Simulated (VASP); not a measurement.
# Si (P-1) in VASP: a series of runs

The runs below take Si through single point, with PBE.

Everything below comes from runs of VASP 6.6.1. Logs are shortened: lines on timing, memory, paths and dates and some standing lists are left out, and cuts for length are marked.

**1. The cell of the first run**

The typed cell holds 2 atoms: a = 3.835 Å, b = 3.791 Å, c = 3.869 Å, α = 59.53°, β = 59.77°, γ = 59.05°.

**2. Single point, PBE**

File INCAR:

```
SYSTEM = Si
ALGO = Normal
EDIFF = 1E-6
ENCUT = 500
GGA = PE
GGA_COMPAT = .FALSE.
ISIF = 2
ISMEAR = -1
LASPH = .TRUE.
LCHARG = .FALSE.
LREAL = .FALSE.
LWAVE = .FALSE.
NBANDS = 11
NELM = 120
PREC = Accurate
SIGMA = 0.05
```

File KPOINTS:

```
k-points
0
G
  4 4 4
  0 0 0
```

File POSCAR:

```
Si
1.0
    0.0219700000      2.7110900000      2.7128100000
    2.6765400000      0.0503000000      2.6844800000
    2.7323400000      2.7385600000     -0.0055000000
Si
2
Direct
    0.7655700000      0.7120700000      0.7585600000
    0.4981599722      0.4879568187      0.5241656139
```

Potentials or basis: VASP PAW PBE potentials, release 64 (Si).

Command:

```bash
> cat potpaw_PBE.64/Si/POTCAR > POTCAR
> mpirun -np 1 vasp_std > vasp.out
```

OUTCAR:

```text
SYSTEM = Si
   EDIFF = 1E-6
   ENCUT = 500
   GGA = PE
   ISIF = 2
   ISMEAR = -1
   LASPH = .TRUE.
   LREAL = .FALSE.
   NELM = 120
   PREC = Accurate

 ion  position               nearest neighbor table
   1  0.766  0.712  0.759-   2 2.28   2 2.28   2 2.38   2 2.41
   2  0.498  0.488  0.524-   1 2.28   1 2.28   1 2.38   1 2.41

  LATTYP: Found a triclinic cell.
 ALAT       =     3.7911514520
 B/A-ratio  =     1.0116555980
 C/A-ratio  =     1.0032306973
 COS(alpha) =     0.0005528027
 COS(beta)  =     0.4810666686
 COS(gamma) =     0.5142691838

  Lattice vectors:

 A1 = (   2.6765400000,   0.0503000000,   2.6844800000)
 A2 = (   0.0219700000,   2.7110900000,   2.7128100000)
 A3 = (  -0.0558000000,  -2.6882600000,   2.6899800000)

Analysis of symmetry for initial positions (statically):
=====================================================================
 Subroutine PRICEL returns:
 Original cell was already a primitive cell.

 Routine SETGRP: Setting up the symmetry group for a
 triclinic supercell.

 Subroutine GETGRP returns: Found  2 space group operations
 (whereof  1 operations were pure point group operations)
 out of a pool of  2 trial point group operations.

The static configuration has the point symmetry C_1 .
 The point group associated with its full space group is S_2 .

Analysis of symmetry for dynamics (positions and initial velocities):
=====================================================================
 Subroutine PRICEL returns:
 Original cell was already a primitive cell.

 Routine SETGRP: Setting up the symmetry group for a
 triclinic supercell.

 Subroutine GETGRP returns: Found  2 space group operations
 (whereof  1 operations were pure point group operations)
 out of a pool of  2 trial point group operations.

The dynamic configuration has the point symmetry C_1 .
 The point group associated with its full space group is S_2 .

 Subroutine INISYM returns: Found  2 space group operations
 (whereof  1 operations are pure point group operations),
 and found     1 'primitive' translations

----------------------------------------------------------------------------------------

                                     Primitive cell

  volume of cell :      39.2757

  direct lattice vectors                    reciprocal lattice vectors
     0.021970000  2.711090000  2.712810000    -0.187186693  0.187129326  0.183126739
     2.676540000  0.050300000  2.684480000     0.189534653 -0.188728459  0.187073832
     2.732340000  2.738560000 -0.005500000     0.181827814  0.183369580 -0.184725872

  length of vectors
     3.835339589  3.791151452  3.868516899     0.321856560  0.326402259  0.317504968

  position of ions in fractional coordinates (direct lattice)
     0.765570000  0.712070000  0.758560000
     0.498159972  0.487956819  0.524165614

  ion indices of the primitive-cell ions
   primitive index   ion index
                 1           1
                 2           2

----------------------------------------------------------------------------------------

 KPOINTS: k-points

Automatic generation of k-mesh.
 Grid dimensions read from file:
 generate k-points for:    4    4    4

 Generating k-lattice:

  Cartesian coordinates                     Fractional coordinates (reciprocal lattice)
    -0.046796673  0.046782331  0.045781685     0.250000000  0.000000000 -0.000000000
     0.047383663 -0.047182115  0.046768458     0.000000000  0.250000000  0.000000000
     0.045456954  0.045842395 -0.046181468     0.000000000  0.000000000  0.250000000

  Length of vectors
     0.080464140  0.081600565  0.079376242

  Shift w.r.t. Gamma in fractional coordinates (k-lattice)
     0.000000000  0.000000000  0.000000000

 Subroutine IBZKPT returns following result:
 ===========================================

 Found     36 irreducible k-points:

 Following reciprocal coordinates:
            Coordinates               Weight
  0.000000  0.000000  0.000000      1.000000
  0.250000  0.000000 -0.000000      2.000000
  0.500000  0.000000 -0.000000      1.000000
  0.000000  0.250000  0.000000      2.000000
  0.250000  0.250000 -0.000000      2.000000
  0.500000  0.250000 -0.000000      2.000000
[... 16 lines left out ...]
  0.000000 -0.250000  0.250000      2.000000
  0.250000 -0.250000  0.250000      2.000000
 [... further k-points ...]
   k-points           NKPTS =     36   k-points in BZ     NKDIM =     36   number of bands    NBANDS=     11
   number of dos      NEDOS =    301   number of ions     NIONS =      2
   total plane-waves  NPLWV =  21952
   dimension x,y,z NGX =    28 NGY =   28 NGZ =   28
   dimension x,y,z NGXF=    56 NGYF=   56 NGZF=   56
   ions per type =               2
   NGX,Y,Z   is equivalent  to a cutoff of  12.14, 12.28, 12.03 a.u.
   NGXF,Y,Z  is equivalent  to a cutoff of  24.27, 24.56, 24.07 a.u.
 SYSTEM =  Si
   PREC   = accura    normal or accurate (medium, high low for compatibility)
   ISTART =      0    job   : 0-new  1-cont  2-samecut
   ICHARG =      2    charge: 1-file 2-atom 10-const
   ISPIN  =      1    spin polarized calculation?
   LNONCOLLINEAR =      F non collinear calculations
   LSORBIT =      F    spin-orbit coupling
   LASPH  =      T    aspherical Exc in radial PAW
   ENCUT  =  500.0 eV  36.75 Ry    6.06 a.u.   6.99  6.91  7.05*2*pi/ulx,y,z
   NELM   =    120;   NELMIN=  2; NELMDL= -5     # of ELM steps
   EDIFF  = 0.1E-05   stopping-criterion for ELM
   LREAL  =      F    real-space projection
   EDIFFG = 0.1E-04   stopping-criterion for IOM
   NSW    =      0    number of steps for IOM
   IBRION =     -1    ionic relax: 0-MD 1-quasi-New 2-CG
   NFREE  =      0    steps in history (QN), initial steepest desc. (CG)
   ISIF   =      2    stress and relaxation
   ISYM   =      2    0-nonsym 1-usesym 2-fastsym
   POTIM  = 0.5000    time-step for ionic-motion
   TEBEG  =    0.0;   TEEND  =   0.0 temperature during run
   PSTRESS=    0.0 pullay stress
   NELECT =       8.0000    total number of electrons
   NUPDOWN=      -1.0000    fix difference up-down
   EMIN   =  10.00;   EMAX   =-10.00  energy-range for DOS
   EFERMI =   0.00;   METHOD = LEGACY
   ISMEAR =    -1;   SIGMA  =   0.05  broadening in eV -4-tet -1-fermi 0-gaus
   EFERMI_NEDOS =   21; number of points for ismear=-14 and -15
   IALGO  =     38    algorithm
   IMIX   =      4    mixing-type and parameters
     AMIX     =   0.40;   BMIX     =  1.00
     AMIX_MAG =   1.60;   BMIX_MAG =  1.00
  volume/ion in A,a.u.               =      19.64       132.52
  Fermi-wavevector in a.u.,A,eV,Ry     =   0.963230  1.820242 12.623662  0.927813
  Thomas-Fermi vector in A             =   2.092758
   LORBIT       =      0    0 simple, 1 ext, 2 COOP (PROOUT), +10 PAW based schemes
   GGA     = PE    functional components
   LHFCALC =     F    Hartree Fock is set to
   AEXX    =    0.0000 exact exchange contribution
   IVDW    =     0    specifies the selected vdW correction
   LEPSILON=     F    determine dielectric tensor
   LRPA    =     F    only Hartree local field effects (RPA)
 non-spin polarized calculation
  energy-cutoff  :      500.00
  volume of cell :       39.28
 maximum number of plane-waves:      1008
   NGX = 13   NGY = 13   NGZ = 15

 number of electron       8.0000000 magnetization

 Free energy of the ion-electron system (eV)
  ---------------------------------------------------
  ext. energy  EPLUGINS =         0.00000000
  ---------------------------------------------------
  free energy    TOTEN  =       -10.55796744 eV

  energy without entropy =      -10.55573994  energy(sigma->0) =      -10.55685369

 E-fermi :   6.4307     XC(G=0):  -9.4720

 val. band max:        6.3878566521   @ k =  -0.0000   0.5000   0.5000
 cond. band min:       6.4867414673   @ k =   0.5000   0.5000  -0.0000
 fundamental gap:      0.0988848152
 Fermi energy:         6.4306506436

 k-point     1 :       0.0000    0.0000    0.0000
  band No.  band energies     occupation
      1      -6.0545      2.00000
      2       5.5127      2.00000
      3       6.0836      1.99807
      4       6.6010      0.06421
      5       8.2394      0.00000
      6       8.6127      0.00000
      7       8.8641      0.00000
      8       9.7227      0.00000
      9      13.7274      0.00000
     10      13.8494      0.00000
     11      14.0571      0.00000

 k-point     2 :       0.2500    0.0000   -0.0000
  band No.  band energies     occupation
      1      -5.2220      2.00000
      2       1.9499      2.00000
      3       5.0645      2.00000
      4       5.6201      2.00000
      5       8.1598      0.00000
      6       9.3633      0.00000
      7       9.8560      0.00000
      8      12.8337      0.00000
      9      13.0023      0.00000
     10      13.4980      0.00000
     11      15.0701      0.00000

 k-point     3 :       0.5000    0.0000   -0.0000
  band No.  band energies     occupation
      1      -3.5474      2.00000
      2      -1.2298      2.00000
      3       4.6140      2.00000
      4       5.1393      2.00000
      5       7.6485      0.00000
      6       9.1270      0.00000
      7       9.7425      0.00000
      8      13.8068      0.00000
      9      16.2185      0.00000
     10      16.6084      0.00000
     11      16.9623      0.00000
[... 267 lines left out ...]
 k-point    23 :       0.0000   -0.2500    0.2500
  band No.  band energies     occupation
      1      -4.0288      2.00000
      2       0.8624      2.00000
      3       2.2285      2.00000
      4       4.3510      2.00000
      5       8.1734      0.00000
      6      11.0432      0.00000
      7      11.1128      0.00000
      8      12.3428      0.00000
      9      12.4201      0.00000
     10      16.0248      0.00000
     11      18.4546      0.00000

 k-point    24 :       0.2500   -0.2500    0.2500
  band No.  band energies     occupation
      1      -3.2709      2.00000
      2      -0.1803      2.00000
      3       2.2284      2.00000
      4       3.7766      2.00000
      5       7.4486      0.00000
      6      10.4188      0.00000
      7      11.5789      0.00000
      8      11.7745      0.00000
      9      16.4809      0.00000
     10      17.0637      0.00000
     11      18.6314      0.00000

 [... further k-points ...]

------------------------ aborting loop because EDIFF is reached ----------------------------------------

  FORCE on cell =-STRESS in cart. coord.  units (eV):
  Direction    XX          YY          ZZ          XY          YZ          ZX
  --------------------------------------------------------------------------------------
  -------------------------------------------------------------------------------------
  Total        1.0165374      1.2326446      1.1616887     -0.4353337      1.1107058      0.2134364
  in kB       41.4677164     50.2834009     47.3888924    -17.7586150     45.3091405      8.7067344
  external PRESSURE =      46.3800032 kB  Pullay stress =       0.0000000 kB

 VOLUME and BASIS-vectors are now :
 -----------------------------------------------------------------------------
  energy-cutoff  :      500.00
  volume of cell :       39.28
      direct lattice vectors                 reciprocal lattice vectors
     0.021970000  2.711090000  2.712810000    -0.187186693  0.187129326  0.183126739
     2.676540000  0.050300000  2.684480000     0.189534653 -0.188728459  0.187073832
     2.732340000  2.738560000 -0.005500000     0.181827814  0.183369580 -0.184725872

 POSITION                                       TOTAL-FORCE (eV/Angst)
 -----------------------------------------------------------------------------------
      3.99535      4.18871      3.98421         1.311628      0.107199     -0.014954
      2.74918      2.81056      2.65844        -1.311628     -0.107199      0.014954
 -----------------------------------------------------------------------------------
    total drift:                                0.000000      0.000000      0.000000

  FREE ENERGIE OF THE ION-ELECTRON SYSTEM (eV)
  ---------------------------------------------------
  free  energy   TOTEN  =       -10.5579674372 eV

  energy  without entropy=      -10.5557399406  energy(sigma->0) =      -10.55685369
```

Run time: 6.8 s. Hardware: 1 thread of Intel Xeon Platinum 8559C (Emerald Rapids), shared host; peak memory 0.14 GiB.

Results:

- Free energy: -10.5580 eV
- Pressure: 4.6 GPa
- Largest force: 1.316 eV/Å
- Band gap on the k mesh: zero (band 4 reaches 6.60 eV, above the bottom of band 5 at 6.39 eV)

Forces on the atoms (eV/Å):
```
Si   1.312  0.107 -0.015
Si  -1.312 -0.107  0.015
```

Stress tensor (GPa, compression positive):
```
 4.15 -1.78  0.87
-1.78  5.03  4.53
 0.87  4.53  4.74
```

Levels at points of the mesh, in eV from the Fermi level:
```csv
k point,band 2,band 3,band 4,band 5,band 6,band 7
"(0.00, 0.00, 0.00)",-0.92,-0.35,0.17,1.81,2.18,2.43
"(0.50, 0.00, 0.00)",-7.66,-1.82,-1.29,1.22,2.70,3.31
"(0.00, 0.50, 0.00)",-7.18,-2.05,-1.50,0.89,2.41,3.06
"(0.50, 0.50, 0.00)",-8.24,-3.44,-3.07,0.06,0.48,9.83
"(0.00, 0.00, 0.50)",-7.22,-1.89,-1.23,1.31,2.71,3.13
"(0.50, 0.00, 0.50)",-8.23,-3.32,-3.20,0.19,0.33,9.86
"(0.00, 0.50, 0.50)",-7.95,-3.54,-3.08,-0.04,0.56,9.71
"(0.50, 0.50, 0.50)",-7.73,-1.67,-1.23,1.39,2.78,3.42
```

Caveat: the k points lie up to 0.51 Å⁻¹ apart; forces of over 1 eV/Å act on the atoms, so gaps and moduli don't describe the material at rest.

[end of part 1 of 2]
